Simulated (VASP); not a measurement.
# LaMg3 (P1) in VASP: relaxation of the atoms with r2SCAN

Aim: the relaxation of the atoms of LaMg3 with r2SCAN.

Everything below comes from runs of VASP 6.6.1. Logs are shortened: lines on timing, memory, paths and dates and some standing lists are left out, and cuts for length are marked.

### Step 1. The cell of the first run

The typed cell holds 4 atoms: a = 4.826 Å, b = 4.826 Å, c = 4.826 Å, α = 90.00°, β = 90.00°, γ = 90.00°.

### Step 2. Relaxation of the atoms, r2SCAN

Contents of POSCAR:

```
LaMg3
1.0
    4.8263130000      0.0000000000      0.0000000000
    0.0000000000      4.8263130000      0.0000000000
    0.0000000000      0.0000000000      4.8263130000
La Mg
1 3
Direct
   -0.0045960662     -0.0041601501     -0.0004550292
    0.5014487482      0.4960138721      0.0045441873
   -0.0016838543      0.4967911266      0.5050502961
    0.4938110140      0.0005777491      0.5000195719
```

Contents of INCAR.step1:

```
PREC     = Accurate       # precision mode
ENCUT    = 520            # plane-wave cutoff, eV
ISMEAR   = 1              # smearing method
SIGMA    = 0.05           # smearing width, eV
LREAL    = F              # projectors in reciprocal space
LASPH    = T              # aspherical terms in the spheres
NELM     = 100            # most SCF steps
GGA      = PE             # functional
ALGO     = Normal         # electronic algorithm
EDIFF    = 1E-4           # SCF threshold, eV
LWAVE    = T              # write WAVECAR
LCHARG   = F              # write CHGCAR
```

Contents of INCAR.step2:

```
PREC     = Accurate       # precision mode
ENCUT    = 520            # plane-wave cutoff, eV
EDIFF    = 1E-6           # SCF threshold, eV
ISMEAR   = 1              # smearing method
SIGMA    = 0.05           # smearing width, eV
LREAL    = F              # projectors in reciprocal space
LASPH    = T              # aspherical terms in the spheres
NELM     = 100            # most SCF steps
ALGO     = Normal         # electronic algorithm
ISIF     = 2              # what is computed and relaxed
LWAVE    = F              # write WAVECAR
LCHARG   = F              # write CHGCAR
METAGGA  = R2SCAN         # meta-GGA
LMIXTAU  = T            
IBRION   = 2              # ionic algorithm
NSW      = 80             # ionic steps
EDIFFG   = -0.01          # ionic threshold
ISTART   = 1
```

Contents of KPOINTS:

```
regular mesh
0
Gamma
  4 4 4
```

Potentials or basis: VASP PAW PBE potentials, release 64 (La, Mg).

The run is started by

```sh
cat potpaw_PBE.64/La/POTCAR potpaw_PBE.64/Mg/POTCAR > POTCAR
cp INCAR.step1 INCAR
mpirun -np 1 vasp_std > vasp.out
cp INCAR.step2 INCAR
mpirun -np 1 vasp_std > vasp.out
```

OUTCAR:

```text
PREC = Accurate
   ENCUT = 520
   EDIFF = 1E-6
   ISMEAR = 1
   LREAL = F
   LASPH = T
   NELM = 100
   ISIF = 2
   METAGGA = R2SCAN
   IBRION = 2
   NSW = 80
   EDIFFG = -0.01
   ISTART = 1

 ion  position               nearest neighbor table
   1  0.995  0.996  1.000-   3 3.39   2 3.39   2 3.39   3 3.40   4 3.41   4 3.41   4 3.42   4 3.42
                             3 3.43   2 3.43   2 3.43   3 3.43
   2  0.501  0.496  0.005-   4 3.38   1 3.39   1 3.39   3 3.40   3 3.40   4 3.41   4 3.41   3 3.42
                             3 3.43   1 3.43   1 3.43   4 3.44
   3  0.998  0.497  0.505-   4 3.38   1 3.39   1 3.40   2 3.40   2 3.40   4 3.41   4 3.42   2 3.42
                             2 3.43   1 3.43   1 3.43   4 3.44
   4  0.494  0.001  0.500-   2 3.38   3 3.38   1 3.41   1 3.41   3 3.41   2 3.41   2 3.41   3 3.42
                             1 3.42   1 3.42   3 3.44   2 3.44

  LATTYP: Found a simple cubic cell.
 ALAT       =     4.8263130000

  Lattice vectors:

 A1 = (   4.8263130000,   0.0000000000,   0.0000000000)
 A2 = (   0.0000000000,   4.8263130000,   0.0000000000)
 A3 = (   0.0000000000,   0.0000000000,   4.8263130000)

Analysis of symmetry for initial positions (statically):
=====================================================================
 Subroutine PRICEL returns:
 Original cell was already a primitive cell.

 Routine SETGRP: Setting up the symmetry group for a
 simple cubic supercell.

 Subroutine GETGRP returns: Found  1 space group operations
 (whereof  1 operations were pure point group operations)
 out of a pool of 48 trial point group operations.

The static configuration has the point symmetry C_1 .

Analysis of symmetry for dynamics (positions and initial velocities):
=====================================================================
 Subroutine PRICEL returns:
 Original cell was already a primitive cell.

 Routine SETGRP: Setting up the symmetry group for a
 simple cubic supercell.

 Subroutine GETGRP returns: Found  1 space group operations
 (whereof  1 operations were pure point group operations)
 out of a pool of 48 trial point group operations.

The dynamic configuration has the point symmetry C_1 .

 Subroutine INISYM returns: Found  1 space group operations
 (whereof  1 operations are pure point group operations),
 and found     1 'primitive' translations

----------------------------------------------------------------------------------------

                                     Primitive cell

  volume of cell :     112.4207

  direct lattice vectors                    reciprocal lattice vectors
[... 109 lines left out ...]
   IMIX   =      4    mixing-type and parameters
     AMIX     =   0.40;   BMIX     =  1.00
     AMIX_MAG =   1.60;   BMIX_MAG =  1.00
  volume/ion in A,a.u.               =      28.11       189.66
  Fermi-wavevector in a.u.,A,eV,Ry     =   0.872186  1.648192 10.350060  0.760708
  Thomas-Fermi vector in A             =   1.991399
   LORBIT       =      0    0 simple, 1 ext, 2 COOP (PROOUT), +10 PAW based schemes
   METAGGA = R2SCAN    functional components
   LHFCALC =     F    Hartree Fock is set to
   AEXX    =    0.0000 exact exchange contribution
   IVDW    =     0    specifies the selected vdW correction
   LEPSILON=     F    determine dielectric tensor
   LRPA    =     F    only Hartree local field effects (RPA)
 conjugate gradient relaxation of ions
 non-spin polarized calculation
 Methfessel and Paxton  Order N= 1 SIGMA  =   0.05
  energy-cutoff  :      520.00
  volume of cell :      112.42
 maximum number of plane-waves:      3050
   NGX = 17   NGY = 17   NGZ = 17

--------------------------------------- Ionic step        1  -------------------------------------------

 number of electron      17.0000000 magnetization

 Free energy of the ion-electron system (eV)
  ---------------------------------------------------
  ext. energy  EPLUGINS =         0.00000000
  ---------------------------------------------------
  free energy    TOTEN  =       -42.25332274 eV

  energy without entropy =      -42.24929655  energy(sigma->0) =      -42.25198067

------------------------ aborting loop because EDIFF is reached ----------------------------------------

  FORCE on cell =-STRESS in cart. coord.  units (eV):
  Direction    XX          YY          ZZ          XY          YZ          ZX
  --------------------------------------------------------------------------------------
  -------------------------------------------------------------------------------------
  Total        0.1347023      0.1398158      0.1371384     -0.0034346     -0.0023146     -0.0002835
  in kB        1.9197254      1.9926011      1.9544442     -0.0489479     -0.0329865     -0.0040409
  external PRESSURE =       1.9555902 kB  Pullay stress =       0.0000000 kB
[... 177 lines left out ...]
--------------------------------------- Ionic step        6  -------------------------------------------

 number of electron      16.9999999 magnetization

 Free energy of the ion-electron system (eV)
  ---------------------------------------------------
  ext. energy  EPLUGINS =         0.00000000
  ---------------------------------------------------
  free energy    TOTEN  =       -42.25586167 eV

  energy without entropy =      -42.25161156  energy(sigma->0) =      -42.25444496

 E-fermi :   3.9226     XC(G=0):  -9.2329

 val. band max:        3.9186149115   @ k =   0.5000   0.2500   0.5000
 cond. band min:       3.9393106913   @ k =  -0.2500   0.5000   0.0000
 fundamental gap:      0.0206957798
 Fermi energy:         3.9225650538

 k-point     1 :       0.0000    0.0000    0.0000
  band No.  band energies     occupation
      1     -30.0710      2.00000
      2     -13.3444      2.00000
      3     -13.3444      2.00000
      4     -13.3444      2.00000
      5      -1.9926      2.00000
      6       2.6695      2.00000
      7       2.6695      2.00000
      8       4.4914     -0.00000
      9       4.4915     -0.00000
     10       4.4915     -0.00000
     11       5.8152      0.00000
     12       5.8152      0.00000
[... 331 lines left out ...]
 k-point    24 :      -0.2500    0.2500    0.2500
  band No.  band energies     occupation
      1     -30.0660      2.00000
      2     -13.3875      2.00000
      3     -13.3823      2.00000
      4     -13.3823      2.00000
      5      -0.5972      2.00000
      6       2.2021      2.00000
      7       2.2025      2.00000
      8       2.6084      2.00000
      9       3.9430      0.36723
     10       3.9435      0.35522
     11       5.7708      0.00000
     12       5.9681      0.00000

 [... further k-points ...]
[... 5 lines left out ...]
  --------------------------------------------------------------------------------------
  -------------------------------------------------------------------------------------
  Total        0.1339906      0.1332519      0.1337243     -0.0001346     -0.0000509      0.0000283
  in kB        1.9095827      1.8990548      1.9057873     -0.0019187     -0.0007257      0.0004031
  external PRESSURE =       1.9048082 kB  Pullay stress =       0.0000000 kB
[... 19 lines left out ...]
  FREE ENERGIE OF THE ION-ELECTRON SYSTEM (eV)
  ---------------------------------------------------
  free  energy   TOTEN  =       -42.2558616664 eV

  energy  without entropy=      -42.2516115604  energy(sigma->0) =      -42.25444496

 reached required accuracy - stopping structural energy minimisation
```

OUTCAR.step1:

```text
PREC = Accurate
   ENCUT = 520
   ISMEAR = 1
   LREAL = F
[... 592 lines left out ...]
      4.80413      4.80623      4.82412         0.053325      0.025051      0.074728
      2.42015      2.39392      0.02193        -0.064967      0.004565     -0.019778
      4.81819      2.39767      2.43753        -0.010142     -0.004275     -0.056109
      2.38329      0.00279      2.41325         0.021784     -0.025341      0.001159
 -----------------------------------------------------------------------------------
    total drift:                               -0.000062      0.000382     -0.000024

  FREE ENERGIE OF THE ION-ELECTRON SYSTEM (eV)
  ---------------------------------------------------
  free  energy   TOTEN  =        -9.5280202294 eV

  energy  without entropy=       -9.5234015729  energy(sigma->0) =       -9.52648068
```

OSZICAR.step1:

```text
N       E                     dE             d eps       ncg     rms          rms(c)
DAV:   1     0.136214577229E+03    0.13621E+03   -0.52917E+03   864   0.135E+03
DAV:   2     0.365912383315E+01   -0.13256E+03   -0.13117E+03  1328   0.227E+02
DAV:   3    -0.830047225686E+01   -0.11960E+02   -0.11618E+02  1080   0.967E+01
DAV:   4    -0.983786968628E+01   -0.15374E+01   -0.13357E+01  1728   0.309E+01
DAV:   5    -0.994311196554E+01   -0.10524E+00   -0.10201E+00  1252   0.673E+00    0.305E+00
DAV:   6    -0.956654089058E+01    0.37657E+00   -0.15668E+00  1540   0.783E+00    0.173E+00
DAV:   7    -0.952897844350E+01    0.37562E-01   -0.17756E-01  1332   0.291E+00    0.797E-01
DAV:   8    -0.952922624324E+01   -0.24780E-03   -0.39185E-02  1456   0.197E+00    0.384E-01
DAV:   9    -0.952838325131E+01    0.84299E-03   -0.65870E-03  1460   0.809E-01    0.135E-01
DAV:  10    -0.952801016520E+01    0.37309E-03   -0.11503E-03  1368   0.299E-01    0.276E-02
DAV:  11    -0.952802022941E+01   -0.10064E-04   -0.42381E-05   832   0.782E-02
   1 F= -.95280202E+01 E0= -.95264807E+01  d E =-.461866E-02
```

Wall time 9.2 min (1 thread of Intel Xeon Platinum 8559C (Emerald Rapids), shared host); peak memory 0.27 GiB.

What came out:

* Free energy: -42.2559 eV
* Energy gained by relaxing: 0.6 meV/atom
* Ionic steps: 6
* Pressure after relaxing: 0.2 GPa
* Largest force after relaxing: 0.009 eV/Å
* Band gap on the k mesh: zero (an odd number of electrons rules out a gap without spin polarisation)

Forces on the atoms (eV/Å):
```
La  -0.001  0.004  0.001
Mg   0.001  0.002 -0.005
Mg  -0.002  0.002  0.002
Mg   0.003 -0.008  0.003
```

The path:
```csv
step,energy change (eV),largest force (eV/Å),pressure (GPa)
1,0.0000,0.1043,0.20
2,-0.0009,0.0703,0.20
3,-0.0019,0.0455,0.19
4,-0.0019,0.0494,0.19
5,-0.0022,0.0368,0.19
6,-0.0025,0.0088,0.19
```

Final structure:
```
La Mg
1.0
     4.82631    0.00000    0.00000
     0.00000    4.82631    0.00000
     0.00000    0.00000    4.82631
La Mg
1 3
Cartesian
  4.8131 4.8117 0.0100
  2.3995 2.3982 0.0148
  4.8144 2.3983 2.4231
  2.3988 4.8187 2.4227
```

Caveat: the PAW data sets were made with another functional, which shifts forces and pressure a little; spin-orbit coupling is left out, which moves the levels of the heavy elements.

The gap in the log of VASP goes by the Fermi energy; the results here count the filled bands.